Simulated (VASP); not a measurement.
Here is a VASP 6.6.1 calculation.

Contents of INCAR:

```
PREC = Accurate ; ENCUT = 520
EDIFF = 1E-6 ; ISMEAR = 0
SIGMA = 0.1 ; LREAL = Auto
LASPH = True ; NELM = 60
ALGO = Fast ; ISIF = 2
LWAVE = False ; LCHARG = True
GGA = PE ; LELF = True
LVHAR = True ; NBANDS = 80
```

File KPOINTS:

```
Automatic mesh
0
Gamma
  3 3 2
```

Contents of POSCAR:

```
Sc7B16
1.0
    3.1552520000      5.4650580000      0.0000000000
   -3.1552520000      5.4650580000      0.0000000000
    0.0000000000      0.0000000000      7.0517380000
Sc B
7 16
Direct
    0.0001197444      0.0004873854      0.0007885999
    0.0000911457      0.5005278779      0.0007732845
    0.0000944831      0.5005175872      0.5007653432
    0.5000769831      0.0005305127      0.0007613726
    0.0001203823      0.0005140117      0.5007626489
    0.5000969100      0.5004851515      0.0007771134
    0.5000826463      0.5004946577      0.5007781060
    0.1689549373      0.1660867036      0.2457666465
    0.3345190132      0.3316561674      0.2457470768
    0.1689268406      0.1660833276      0.7558129641
    0.3345055191      0.3316692955      0.7557860204
    0.1667533403      0.6671701057      0.2546809028
    0.3345318863      0.8349084014      0.2457489203
    0.1667650738      0.6671774022      0.7468771528
    0.3345182307      0.8349299252      0.7558126805
    0.6656644240      0.1660859435      0.2457598396
    0.8334317698      0.3338409289      0.2546745214
    0.6656771486      0.1660691933      0.7557809153
    0.8334288242      0.3338389340      0.7468785709
    0.6656553391      0.6693647101      0.2457428225
    0.8312302074      0.8349354582      0.2457828127
    0.6656633079      0.6693479582      0.7557894238
    0.8312536757      0.8349370582      0.7558041720
```

Potentials or basis: VASP PAW PBE potentials, release 64 (Sc_sv, B).

Run with:

```sh
$ cat potpaw_PBE.64/Sc_sv/POTCAR potpaw_PBE.64/B/POTCAR > POTCAR
$ mpirun -np 1 vasp_std > vasp.out
```

Question: What does it give for the band gap on the k mesh?

Answer: None (metal or under the smearing width).

Question: Predict the pressure.

Answer: -3.7 GPa.

Question: Estimate the largest force.

Answer: 0.011 eV/Å.

Stress tensor (GPa, compression positive):
```
-5.96  0.00  0.00
 0.00 -5.96  0.00
 0.00  0.00  0.92
```

Caveat: the k mesh is coarse (spacing up to 0.45 Å⁻¹), so the values aren't converged.

Time and hardware: the PBE single point behind this (23 atoms in its input) took 8 min of wall time on one MPI rank of Intel Xeon 6975P-C (Granite Rapids). The host was shared, so the time is rough.
